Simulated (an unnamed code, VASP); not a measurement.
# Si2Ni: VASP beside the unnamed code, part 2 of 2

Aim: how closely do two programs agree when they are given the same cell, functional and k mesh? The cell is taken from a series of runs on this material, whose earlier steps may have relaxed, scaled, displaced or heated it; both programs get it as it stands.

VASP 6.6.1 and the unnamed code.

So far: Starting point; VASP: zone-centre phonons, PBEsol.

## (3) the unnamed code: zone-centre phonons, PBEsol

Level of this step: the unnamed code beside VASP: Kohn-Sham DFT, plane waves, PBEsol (unnamed code).

The unnamed code runs on its PAW soft_1 files.

The same cell, functional, mesh and smearing now go to the unnamed code, which takes its cutoff from its data sets.

Input file input.yaml:

```yaml
crystal:
  lattice:
    - [0.0, 2.6727640866, 2.7486895763]
    - [2.6727640866, 0.0, 2.7486895763]
    - [2.6727640866, 2.6727640866, 0.0]
  atoms:
    - { symbol: Si, position: [0.25, 0.25, 0.25] }
    - { symbol: Si, position: [0.75, 0.75, 0.75] }
    - { symbol: Ni, position: [0.0, 0.0, 0.0] }
kpoints:
  mp_grid: { grid: [16, 16, 16] }
hamiltonian:
  xc: pbesol
  pseudopotentials: { kind: paw, paw: { folder: soft_1 }, xc_functional: pbe }
scf:
  occupations: { method: methfessel_paxton, width: 0.2 }
output:
  eigenvalues: true
phonons:
  method: dfpt
```

On the command line:

```bash
$ dft run input.yaml --threads 4 --pin off --max-ram 10240MiB --backend cpu --events-out ev --progress --plain --runs-dir out
```

Numbers of over 12 decimals in the logs are rounded to 6 here.

The program printed:

```text
zone centre: on kpoints.mp_grid the ground state, and the responses unless they are solved on pairs of k-points, stand on 621 of the mesh's 4096 k-points, reduced under 4 symmetry operations, with k and −k counted as one. Each operation leaves every solved displacement unchanged or reverses it
Engine: dft, aarch64-unknown-linux-gnu
Pseudopotentials: kind: paw
Pseudopotential: Si, paw, valence charge 4, recommended cutoff 420 eV (normal), soft_1/Si.paw
Pseudopotential: Ni, paw, valence charge 18, recommended cutoff 420 eV (normal), soft_1/Ni.paw
Functional definition: PBEsol
  exchange = pbesol_x
  correlation = pbesol_c
Crystal: 3 atoms, lattice volume = 39.271 Å³
Basis set: ecut = 420 eV, 749 PW (Γ), exchange–correlation on 54×54×54 points (8 copies of the dense FFT grid, shifted against one another)
Bands: 17, of which v1, the nominal top of the filled ones, is band 13 counted from 1 (12 counted from 0)
Symmetry: 16 space group operations
k-points: 621 of 4096 (irreducible under 4 space group operations, time reversal used)
Non-local potential: Si, projectors of the file, l = 0: 2, l = 1: 2, l = 2: 1
Non-local potential: Ni, projectors of the file, l = 0: 3, l = 1: 2, l = 2: 3, l = 3: 1
PAW form: soft (Blöchl's): semilocal exchange-correlation on the pseudo side does not see the compensation charge
PAW frozen core: Si, regenerated for the run's functional, and the local potential with it (the file was generated under x = pbe(κ = 0.804, μ = 0.219515), c = pbe(β = 0.066725))
PAW frozen core: Ni, regenerated for the run's functional, and the local potential with it (the file was generated under x = pbe(κ = 0.804, μ = 0.219515), c = pbe(β = 0.066725))
PAW one-centre angular grid: Si, 110 points (default); XC on 64 Gauss nodes
PAW one-centre angular grid: Ni, 590 points (default); XC on 64 Gauss nodes
Initial density: superposition of atomic densities (chi_scale 0.1, normalization cell, long waves kept (reshape's long-wave potential 0.00 eV rms))
Initial wavefunctions: pseudopotential atomic-orbital guess
Functional: x = pbesol(κ = 0.804, μ = 0.123457), c = pbesol(β = 0.046)
SCF iter   1: F=—  HF=-7050.185592 eV  |F-HF|=—  |Δ(HF+E_count)|=         —  Δρ=8.49e-2  dr2=3.77e0  ethr=3.10e-3  ⟨swp⟩=5.3  Hψ=53717  notcnv=0
preconditioner: auto → Kerker (q_TF=auto, 2.547 Å⁻¹)  [metal: Δε(μ)=0.011 eV  Ē_g=8.874 eV  σ=0.200 eV  W_gap=0.05  n_scr=14 (ndim 8)  ℏωp=25.1 eV  f_vac=0.000  D(μ)=0.75/eV (n_scr^D=0)]
SCF iter   2: F=—  HF=-7049.670745 eV  |F-HF|=—  |Δ(HF+E_count)|=   5.15e-1  S|Δr|=    0.00e0  Δρ=3.91e-2  dr2=1.08e0  ethr=3.10e-3  ⟨swp⟩=2.4  Hψ=18976  notcnv=0  defer=12
SCF iter   3: F=—  HF=-7049.358519 eV  |F-HF|=—  |Δ(HF+E_count)|=   3.12e-1  S|Δr|=    0.00e0  Δρ=2.34e-2  dr2=2.31e-1  ethr=3.10e-3  ⟨swp⟩=2.8  Hψ=20222  notcnv=0  defer=12
SCF iter   4: F=—  HF=-7049.323159 eV  |F-HF|=—  |Δ(HF+E_count)|=   3.54e-2  S|Δr|=    0.00e0  Δρ=9.70e-3  dr2=2.76e-2  ethr=8.87e-4  ⟨swp⟩=2.0  Hψ=17576  notcnv=0  defer=11
SCF iter   5: F=—  HF=-7049.322765 eV  |F-HF|=—  |Δ(HF+E_count)|=   3.94e-4  S|Δr|=    0.00e0  Δρ=4.67e-3  dr2=7.81e-3  ethr=1.06e-4  ⟨swp⟩=2.2  Hψ=15040  notcnv=0  defer=8
SCF iter   6: F=—  HF=-7049.322353 eV  |F-HF|=—  |Δ(HF+E_count)|=   4.12e-4  S|Δr|=    0.00e0  Δρ=2.28e-3  dr2=1.98e-3  ethr=3.00e-5  ⟨swp⟩=1.0  Hψ=10549  notcnv=0  defer=8
SCF iter   7: F=—  HF=-7049.322174 eV  |F-HF|=—  |Δ(HF+E_count)|=   1.79e-4  S|Δr|=    0.00e0  Δρ=3.35e-4  dr2=4.82e-5  ethr=7.61e-6  ⟨swp⟩=1.0  Hψ=10594  notcnv=0  defer=8
SCF iter   8: F=—  HF=-7049.322174 eV  |F-HF|=—  |Δ(HF+E_count)|=   2.83e-7  S|Δr|=    0.00e0  Δρ=2.79e-5  dr2=3.71e-7  ethr=1.85e-7  ⟨swp⟩=2.4  Hψ=15544  notcnv=0  defer=8
SCF iter   9: F=—  HF=-7049.322193 eV  |F-HF|=—  |Δ(HF+E_count)|=   1.88e-5  S|Δr|=    0.00e0  Δρ=6.32e-6  dr2=1.43e-8  ethr=1.43e-9  ⟨swp⟩=2.0  Hψ=15729  notcnv=0  defer=8
SCF iter  10: F=—  HF=-7049.322193 eV  |F-HF|=—  |Δ(HF+E_count)|=   1.25e-9  S|Δr|=    0.00e0  Δρ=7.05e-7  dr2=9.96e-11  ethr=5.50e-11  ⟨swp⟩=1.9  Hψ=15840  notcnv=0  defer=8
SCF iter  11: F=—  HF=-7049.322193 eV  |F-HF|=—  |Δ(HF+E_count)|=  1.46e-11  S|Δr|=    0.00e0  Δρ=2.31e-7  dr2=2.07e-11  ethr=1.00e-12  ⟨swp⟩=6.2  Hψ=52366  notcnv=0
SCF iter  12: F=-7049.322193 eV  HF=-7049.322193 eV  |F-HF|=1.82e-12  |Δ(HF+E_count)|=  1.82e-12  S|Δr|=    0.00e0  Δρ=5.31e-8  dr2=8.83e-13  ethr=1.00e-12  ⟨swp⟩=5.1  Hψ=44150  notcnv=0
SCF 1 converged in 12 iterations: F = -7049.322193 eV  dr2 = 8.83e-13
  greatest PAW one-centre occupation: 1.000 electrons in one spin orbital (limit 2), on the Ni atom at site 2 (counted from 0), in its partial waves of l = 1
DFPT response loops at Γ: preconditioner auto → Kerker (q_TF=auto, 2.547 Å⁻¹) (partly filled bands, converged f_vac=0.000); β = 1.00, the filter's whole step (`scf.mixing.beta` (0.50) is not read by the response loops under this deck's `scf.mixing.preconditioner`; to damp them name `kerker` or `kerker_dos`, under which they read `scf.mixing.beta`, and type it under 1.00, their step now; both keys bind the ground state too); Broyden in place of MSR1
SCF converged after 12 iterations
Stability not checked: this state was not tested for a lower state beside it, because cold or Methfessel-Paxton smearing, or corrected tetrahedra, fill the levels in a way that the test cannot read (fill_not_monotonic; see scf.lower_state_search)
Free energy (F): -7049.322193 eV
Harris-Foulkes:  -7049.322193 eV  (|F-HF|=1.82e-12)
Internal energy: -7049.322207 eV  (E = F + TS)
E sigma→0 (E₀):  -7049.322196 eV
Entropy (-TS):   0.000015 eV (0.005 meV/atom)
Fermi energy:    13.211338 eV
--- Per-component energies (eV) ---
  E_band       = -345.492023
  E_kinetic    = 429.826074
  E_local      = -4198.683877  (includes V_loc(G=0)·N_el)
  E_nonlocal   = -75.409362
  E_hartree    = 2170.217834
  E_xc         = -228.456615
  E_vxc        = -246.979525  (∫ρ·V_xc dr)
  E_paw        = -2614.210384  (= ΣΔE_a)
  E_vpaw       = -594.682031  (= ΣTr[D̂ρ^β])
  E_aug_tail   = 0.000971  (compensation charges beyond the density's cutoff)
  E_ewald      = -2532.867258
  E_core_change = 0.260411  (= ΣΔE_core)
  E_smearing   = 0.000015  (= −TS)
  E_closure    = -0.000000  (closes the sum)
  Σ components = -7049.322193   (vs F -7049.322193, Δ=0.00e0)
--- Band table (eV; the first three rows and the last of 621) ---
  k-point 0: bands = [... 9 lower, 9.7027, 12.9722, 14.8249, 14.8249, 15.1818, 15.2053, 15.5286, 15.5286]
  k-point 1: bands = [... 9 lower, 9.6908, 12.9030, 14.1124, 14.5266, 14.6364, 15.7251, 15.8507, 16.3849]
  k-point 2: bands = [... 9 lower, 9.6604, 12.3396, 13.8118, 14.0588, 14.0714, 16.0446, 16.2576, 17.1135]
  k-point 620: bands = [... 9 lower, 9.5444, 9.5444, 9.6619, 10.0818, 12.9437, 14.6484, 20.9161, 21.6355]
--- Phonons (Γ-DFPT): 4 representative perturbations + reference, on 621 of 4096 k-points (Σ response iterations 12) ---
  k mesh reduced under 4 symmetry operations, with k and −k counted as one. Each operation leaves every solved displacement unchanged or reverses it
  ASR residual: 1.789e-5 → 0.000e0 eV/Å²; symmetrization residual: 9.206e-7 eV/Å²
  ASR residual per site (eV/Å²): 5.81e-6 5.81e-6 1.79e-5
  Γ frequencies (cm⁻¹): 0.00 0.00 0.00 306.92 306.92 309.03 310.82 338.11 338.11
  non-analytic LO–TO correction: not included (Born effective charges unavailable; polar crystals: no LO–TO splitting at Γ)
```

It took 43 s on 4 threads of Arm Neoverse V2, shared host; peak memory 1.5 GiB.

Reading the cycles: dr2 is the Hartree energy of the density residual (eV), the measure of convergence; HF is the Harris–Foulkes estimate of the energy, which meets the free energy F at convergence.

## (4) Comparison

Known differences besides the potentials themselves: the data sets hold 26 valence electrons in the unnamed code (on its PAW soft_1 files) and 18 in VASP; the cutoff is 420 eV in the unnamed code and 600 eV in VASP; the unnamed code makes its cores anew for this functional, VASP keeps those of its PBE data sets. Total energies have different zeros and are not compared.

Both answers:

| quantity | unnamed code | VASP | difference |
| --- | --- | --- | --- |
| optical mode 1 to 2 (cm⁻¹) | 306.9 | 307.6 | -0.21 % |
| optical mode 3 (cm⁻¹) | 309.0 | 308.5 | +0.16 % |
| optical mode 4 (cm⁻¹) | 310.8 | 311.6 | -0.26 % |
| optical mode 5 to 6 (cm⁻¹) | 338.1 | 337.8 | +0.10 % |

Modes are paired by rising frequency, not by their patterns, so a pair may set unlike modes beside each other; they are those without the splitting of longitudinal modes.

## (5) Outcome

```
r.m.s. difference of the optical zone-centre modes, each program's sorted by frequency (zone-centre phonons, PBEsol) : 0.56 cm⁻¹
```

In words: The r.m.s. difference of the optical zone-centre modes, each program's sorted by frequency is 0.56 cm⁻¹ (zone-centre phonons, PBEsol). The data sets hold unlike numbers of valence electrons (26 in the unnamed code and 18 in VASP), so part of the differences may come from the potentials. How closely two codes agree says nothing of how well the functional describes the real material.

[Lines on the potential files, build, host, timing and source positions are cut from VASP's logs without a mark.]

[Logs are printed without paths, hosts, clocks, repeated set-up lines and the standing remarks that a program may print on its own settings, such as how far it seeks lower states.]

[Hosts, paths, dates, database ids (printed as entryN), source tags and the programs' standing remarks are cut or masked in the printed files.]

[VASP runs that did not converge can be left out without a line of their own.]
